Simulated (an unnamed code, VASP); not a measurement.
# H7C5SNO5 (P2_1/c): VASP beside the unnamed code, part 2 of 2

One calculation is typed for both programs; each brings its own data sets. How far apart do they land? Of the first pair: The structure shown is the start of the unnamed-code relaxation below; VASP solves that cell, so the two are compared at the walk's first step.

VASP 6.6.1 and the unnamed code.

So far: Starting point; the unnamed code: relaxation, PBE with D3(BJ).

### Step 3. VASP: single point, PBE with D3(BJ), start cell, pair 1

Level of this step: PBE with D3(BJ); plane waves and PAW (H, C, S, N, O) (VASP).

The same cell, functional and mesh now go to VASP, with its own data sets.

Lines of VASP's logs that name or quote its potential files are left out.

Contents of INCAR:

```
SYSTEM = H7C5SNO5
PREC = Accurate
ENCUT = 520
EDIFF = 1E-06
NELM = 120
ISMEAR = 0
SIGMA = 0.01
LREAL = Auto
ALGO = Normal
GGA = PE
IVDW = 12
NBANDS = 378
LORBIT = 11
LWAVE = .FALSE.
LCHARG = .FALSE.
ISIF = 2
LASPH = .TRUE.
GGA_COMPAT = .FALSE.
EFERMI = MIDGAP
```

Contents of POSCAR:

```
H7C5SNO5
1.0
   10.0862000000     -0.0070400000     -0.0519800000
   -0.0072100000     10.3861000000     -0.0038700000
   -1.5623300000     -0.0038700000     12.9486700000
H C S N O
56 40 8 8 40
Direct
    0.9188953081      0.3982872954      0.1763969234
    0.0817190044      0.8968100488      0.0732676336
    0.0823627010      0.6022118218      0.3236094342
    0.9194655675      0.1035635318      0.4258811609
    0.1326150720      0.3488667307      0.4473234275
    0.8687926318      0.8490470384      0.3026214780
    0.8686315455      0.6512470788      0.0522271240
    0.1334319754      0.1512505766      0.1974813733
    0.3959899218      0.2693173549      0.1470827362
    0.6047549111      0.7696111952      0.1037105398
    0.6053872533      0.7308833444      0.3528622282
    0.3964152546      0.2305703486      0.3968823031
    0.7440759112      0.5354945564      0.1709866287
    0.2563064409      0.0343929489      0.0786069851
    0.2570080991      0.4649369843      0.3288568314
    0.7449283582      0.9658939655      0.4204184202
    0.5187532196      0.4523400473      0.1542486872
    0.4817331834      0.9521920597      0.0957492526
    0.4824385602      0.5478797422      0.3455874195
    0.5195345312      0.0479987930      0.4038091295
    0.6816862000      0.0815531975      0.1603600725
    0.3191941295      0.5807855748      0.0904215916
    0.3198551118      0.9187920975      0.3397477729
    0.6818630580      0.4194823941      0.4097615152
    0.9006994567      0.1806078605      0.1732237604
    0.1001066530      0.6788979980      0.0769369270
    0.1007813319      0.8199973533      0.3268761968
    0.9009708502      0.3215142186      0.4227365996
    0.9182641555      0.3975874881      0.6767003896
    0.0812229318      0.8969673802      0.5739271471
[... 116 atom lines left out ...]
    0.8960476171      0.7623627848      0.8961095540
    0.1057603642      0.2622877267      0.8532314498
    0.4665260562      0.2050042936      0.6487726841
    0.5326680174      0.7050072916      0.6010977546
    0.5338027626      0.7948558889      0.8513633570
    0.4674258147      0.2948621523      0.8984813043
```

Contents of KPOINTS:

```
Automatic mesh
0
Gamma
1 1 1
0 0 0
```

PAW data sets: H, C, S, N and O (PBE family, release 64).

Started as:

```bash
$ export OMP_NUM_THREADS=3
$ mpirun -np 1 vasp_gam
```

Numbers of over 12 decimals in the logs are rounded to 6 here.

Output:

```text
[banner, memory and clock lines left out]
running    1 mpi-ranks, on    1 nodes
[...]
Offloading initialized ...    1 GPUs detected
[...]
LDA part: xc-table for (Slater+PW92), standard interpolation
 POSCAR, INCAR and KPOINTS ok, starting setup
[...]
entering main loop
       N       E                     dE             d eps       ncg     rms          rms(c)
DAV:   1     0.576556118027E+04    0.57656E+04   -0.30993E+05   756   0.141E+03
DAV:   2    -0.325441030729E+03   -0.60910E+04   -0.57301E+04  1112   0.363E+02
DAV:   3    -0.101728359556E+04   -0.69184E+03   -0.68391E+03   912   0.130E+02
DAV:   4    -0.103378783262E+04   -0.16504E+02   -0.16456E+02   928   0.207E+01
[...]
DAV:  16    -0.936767380787E+03   -0.91247E-05   -0.31212E-05   824   0.104E-02    0.652E-03
DAV:  17    -0.936767382535E+03   -0.17482E-05   -0.46262E-06   840   0.419E-03    0.403E-03
DAV:  18    -0.936767382067E+03    0.46783E-06   -0.39015E-07   560   0.155E-03
   1 F= -.95026791E+03 E0= -.95026791E+03  d E =0.000000E+00
```

Hardware: 1 × NVIDIA H100 80GB HBM3 (shared with other runs) with 1 MPI rank × 3 threads of AMD EPYC 7R13 (Zen 3), shared host.

Parts of OUTCAR (step 3):

```text
  FREE ENERGIE OF THE ION-ELECTRON SYSTEM (eV)
  ---------------------------------------------------
  free  energy   TOTEN  =      -950.2679081863 eV

  energy  without entropy=     -950.2679081863  energy(sigma->0) =     -950.26790819
```

The run ends at a pressure of 17.58 GPa, with forces up to 2.8 eV/Å.

### Step 4. Differences

Known differences besides the potentials themselves: fixed occupations in the unnamed code, narrow Gaussian smearing in VASP; the cutoff is 420 eV in the unnamed code and 520 eV in VASP (PREC = Accurate, projectors in real space). Total energies have different zeros and are not compared.

Forces on 8 of the 152 atoms, those with the largest forces and the largest differences (eV/Å; atoms numbered as in POSCAR):

```tsv
atom	unnamed code x, y, z	VASP x, y, z
O121	-1.948, 2.093, 1.618	-1.647, 1.783, 1.381
O122	1.948, 2.077, -1.640	1.647, 1.770, -1.399
O123	1.948, -2.090, -1.625	1.645, -1.777, -1.385
O124	-1.961, -2.087, 1.613	-1.659, -1.778, 1.376
O141	-1.941, 2.087, 1.638	-1.638, 1.774, 1.395
O142	1.962, 2.085, -1.599	1.656, 1.773, -1.360
O143	1.933, -2.089, -1.648	1.632, -1.777, -1.407
O144	-1.948, -2.087, 1.634	-1.642, -1.773, 1.389
```

The forces differ by 122 meV/Å r.m.s., which is 12.6 % of the r.m.s. force of 0.965 eV/Å (both taken over all components).

### Step 5. The unnamed code: relaxation, PBE with D3(BJ)

This run makes the geometry at which the two programs are then compared.

The structure compared here is the end of the unnamed-code relaxation.

This is the run of step 2 again, met here at its other cell.

### Step 6. VASP: single point, PBE with D3(BJ), relaxed atoms in a fixed cell, pair 2

The same cell, functional and mesh now go to VASP, with its own data sets.

Edit INCAR of step 3 so:

```diff
@@ -2,3 +2,3 @@
 PREC = Accurate
-ENCUT = 520
+ENCUT = 600
 EDIFF = 1E-06
```

Contents of POSCAR:

```
H7C5SNO5
1.0
   10.0862000000     -0.0070400000     -0.0519800000
   -0.0072100000     10.3861000000     -0.0038700000
   -1.5623300000     -0.0038700000     12.9486700000
H C S N O
56 40 8 8 40
Direct
    0.9112900000      0.3949400000      0.1879000000
    0.0893800000      0.8939200000      0.0614900000
    0.0895400000      0.6051800000      0.3118000000
    0.9115000000      0.1061300000      0.4382900000
    0.1236100000      0.3532700000      0.4396000000
    0.8773000000      0.8533200000      0.3102700000
    0.8773100000      0.6468600000      0.0602800000
    0.1237400000      0.1466900000      0.1897500000
    0.3757400000      0.2513200000      0.1576300000
    0.6248300000      0.7512800000      0.0922200000
    0.6251600000      0.7486500000      0.3421800000
    0.3760500000      0.2487400000      0.4078300000
    0.7269500000      0.5323700000      0.1739300000
    0.2737600000      0.0316300000      0.0754300000
    0.2738200000      0.4677000000      0.3257900000
    0.7270900000      0.9684200000      0.4243300000
    0.4962900000      0.4415600000      0.1581600000
    0.5043600000      0.9413200000      0.0914300000
    0.5045300000      0.5584400000      0.3416100000
    0.4965100000      0.0587300000      0.4084500000
    0.6739100000      0.0622200000      0.1820000000
    0.3264800000      0.5615700000      0.0678200000
    0.3270300000      0.9378300000      0.3177100000
    0.6744100000      0.4384600000      0.4321800000
    0.8980600000      0.1687200000      0.1932700000
    0.1024200000      0.6675400000      0.0563500000
    0.1028500000      0.8314400000      0.3064400000
    0.8984500000      0.3325000000      0.4435600000
    0.9111900000      0.3948000000      0.6880500000
    0.0893600000      0.8940900000      0.5617400000
[... 116 atom lines left out ...]
    0.9186200000      0.7631200000      0.9041100000
    0.0826000000      0.2632200000      0.8456000000
    0.4496300000      0.1845100000      0.6619200000
    0.5504900000      0.6842100000      0.5876600000
    0.5510100000      0.8155200000      0.8378900000
    0.4501800000      0.3158000000      0.9121500000
```

KPOINTS is that of step 3.

Output:

```text
[... set-up lines as in an earlier step ...]
 entering main loop
       N       E                     dE             d eps       ncg     rms          rms(c)
DAV:   1     0.585965290303E+04    0.58597E+04   -0.33379E+05   756   0.158E+03
DAV:   2    -0.294511968793E+03   -0.61542E+04   -0.57917E+04  1104   0.374E+02
DAV:   3    -0.100847030517E+04   -0.71396E+03   -0.70493E+03   896   0.134E+02
DAV:   4    -0.102659688427E+04   -0.18127E+02   -0.18048E+02   928   0.216E+01
[...]
DAV:  15    -0.943832749645E+03   -0.59737E-05   -0.42650E-05   928   0.143E-02    0.137E-02
DAV:  16    -0.943832750463E+03   -0.81805E-06   -0.17807E-05   896   0.931E-03    0.312E-03
DAV:  17    -0.943832750919E+03   -0.45608E-06   -0.16364E-06   584   0.275E-03
   1 F= -.95750055E+03 E0= -.95750055E+03  d E =0.000000E+00
```

From OUTCAR (step 6):

```text
  FREE ENERGIE OF THE ION-ELECTRON SYSTEM (eV)
  ---------------------------------------------------
  free  energy   TOTEN  =      -957.5005490285 eV

  energy  without entropy=     -957.5005490285  energy(sigma->0) =     -957.50054903
```

The run ends at a pressure of 1.35 GPa, with forces up to 0.28 eV/Å.

### Step 7. Differences

What differs besides the data sets and the points named for the pairs above, as far as they apply: the cutoff is 420 eV in the unnamed code and 600 eV in VASP (PREC = Accurate, projectors in real space). Total energies have different zeros and are not compared.

The two programs side by side:

```tsv
quantity	unnamed code	VASP	difference
pressure (GPa)	1.88	1.35	+0.53
gap on the k mesh (eV)	3.929	3.929	-0.001
```

Forces on 7 of the 152 atoms, those with the largest forces and the largest differences (eV/Å; atoms numbered as in POSCAR):

```tsv
atom	unnamed code x, y, z	VASP x, y, z
O121	-0.010, -0.018, -0.025	0.143, -0.189, -0.136
O122	0.010, -0.016, 0.024	-0.148, -0.191, 0.139
O123	0.009, 0.018, 0.025	-0.146, 0.192, 0.137
O141	-0.010, -0.018, -0.024	0.145, -0.191, -0.137
O142	0.010, -0.016, 0.025	-0.146, -0.186, 0.134
O143	0.010, 0.019, 0.023	-0.144, 0.192, 0.136
O144	-0.010, 0.017, -0.023	0.148, 0.190, -0.134
```

The forces differ by 71 meV/Å r.m.s., where the r.m.s. force is 0.017 eV/Å in the unnamed code and 0.074 eV/Å in VASP: the atoms lie near their places of rest in the unnamed code, so a percentage would say little (all taken over all components). A gap on the mesh is an upper bound, since the band edges may lie between its points.

### Step 8. Results

```json
{"r.m.s. force difference (single point, PBE with D3(BJ), start cell, pair 1)": "13 % of the r.m.s. force", "r.m.s. force difference (single point, PBE with D3(BJ), relaxed atoms in a fixed cell, pair 2)": "71 meV/Å", "difference in pressure (single point, PBE with D3(BJ), relaxed atoms in a fixed cell, pair 2)": "0.53 GPa"}
```

In words: The r.m.s. force difference is 71 meV/Å (single point, PBE with D3(BJ), relaxed atoms in a fixed cell, pair 2), beyond the 12 meV/Å picked in this series as the mark of a large difference. What causes the difference of the single point, PBE with D3(BJ), start cell, pair 1 pair stays open here. What causes the difference of the single point, PBE with D3(BJ), relaxed atoms in a fixed cell, pair 2 pair stays open here. Such differences can come from data sets, numerical settings and the points named under the comparisons, not from the functional's error against experiment.

[Lines on the potential files, build, host, timing and source positions are cut from VASP's logs without a mark.]

[Logs are printed without paths, hosts, clocks, repeated set-up lines and the standing remarks that a program may print on its own settings, such as how far it seeks lower states.]

[Hosts, paths, dates, database ids (printed as entryN), source tags and the programs' standing remarks are cut or masked in the printed files.]

[VASP runs that did not converge can be left out without a line of their own.]
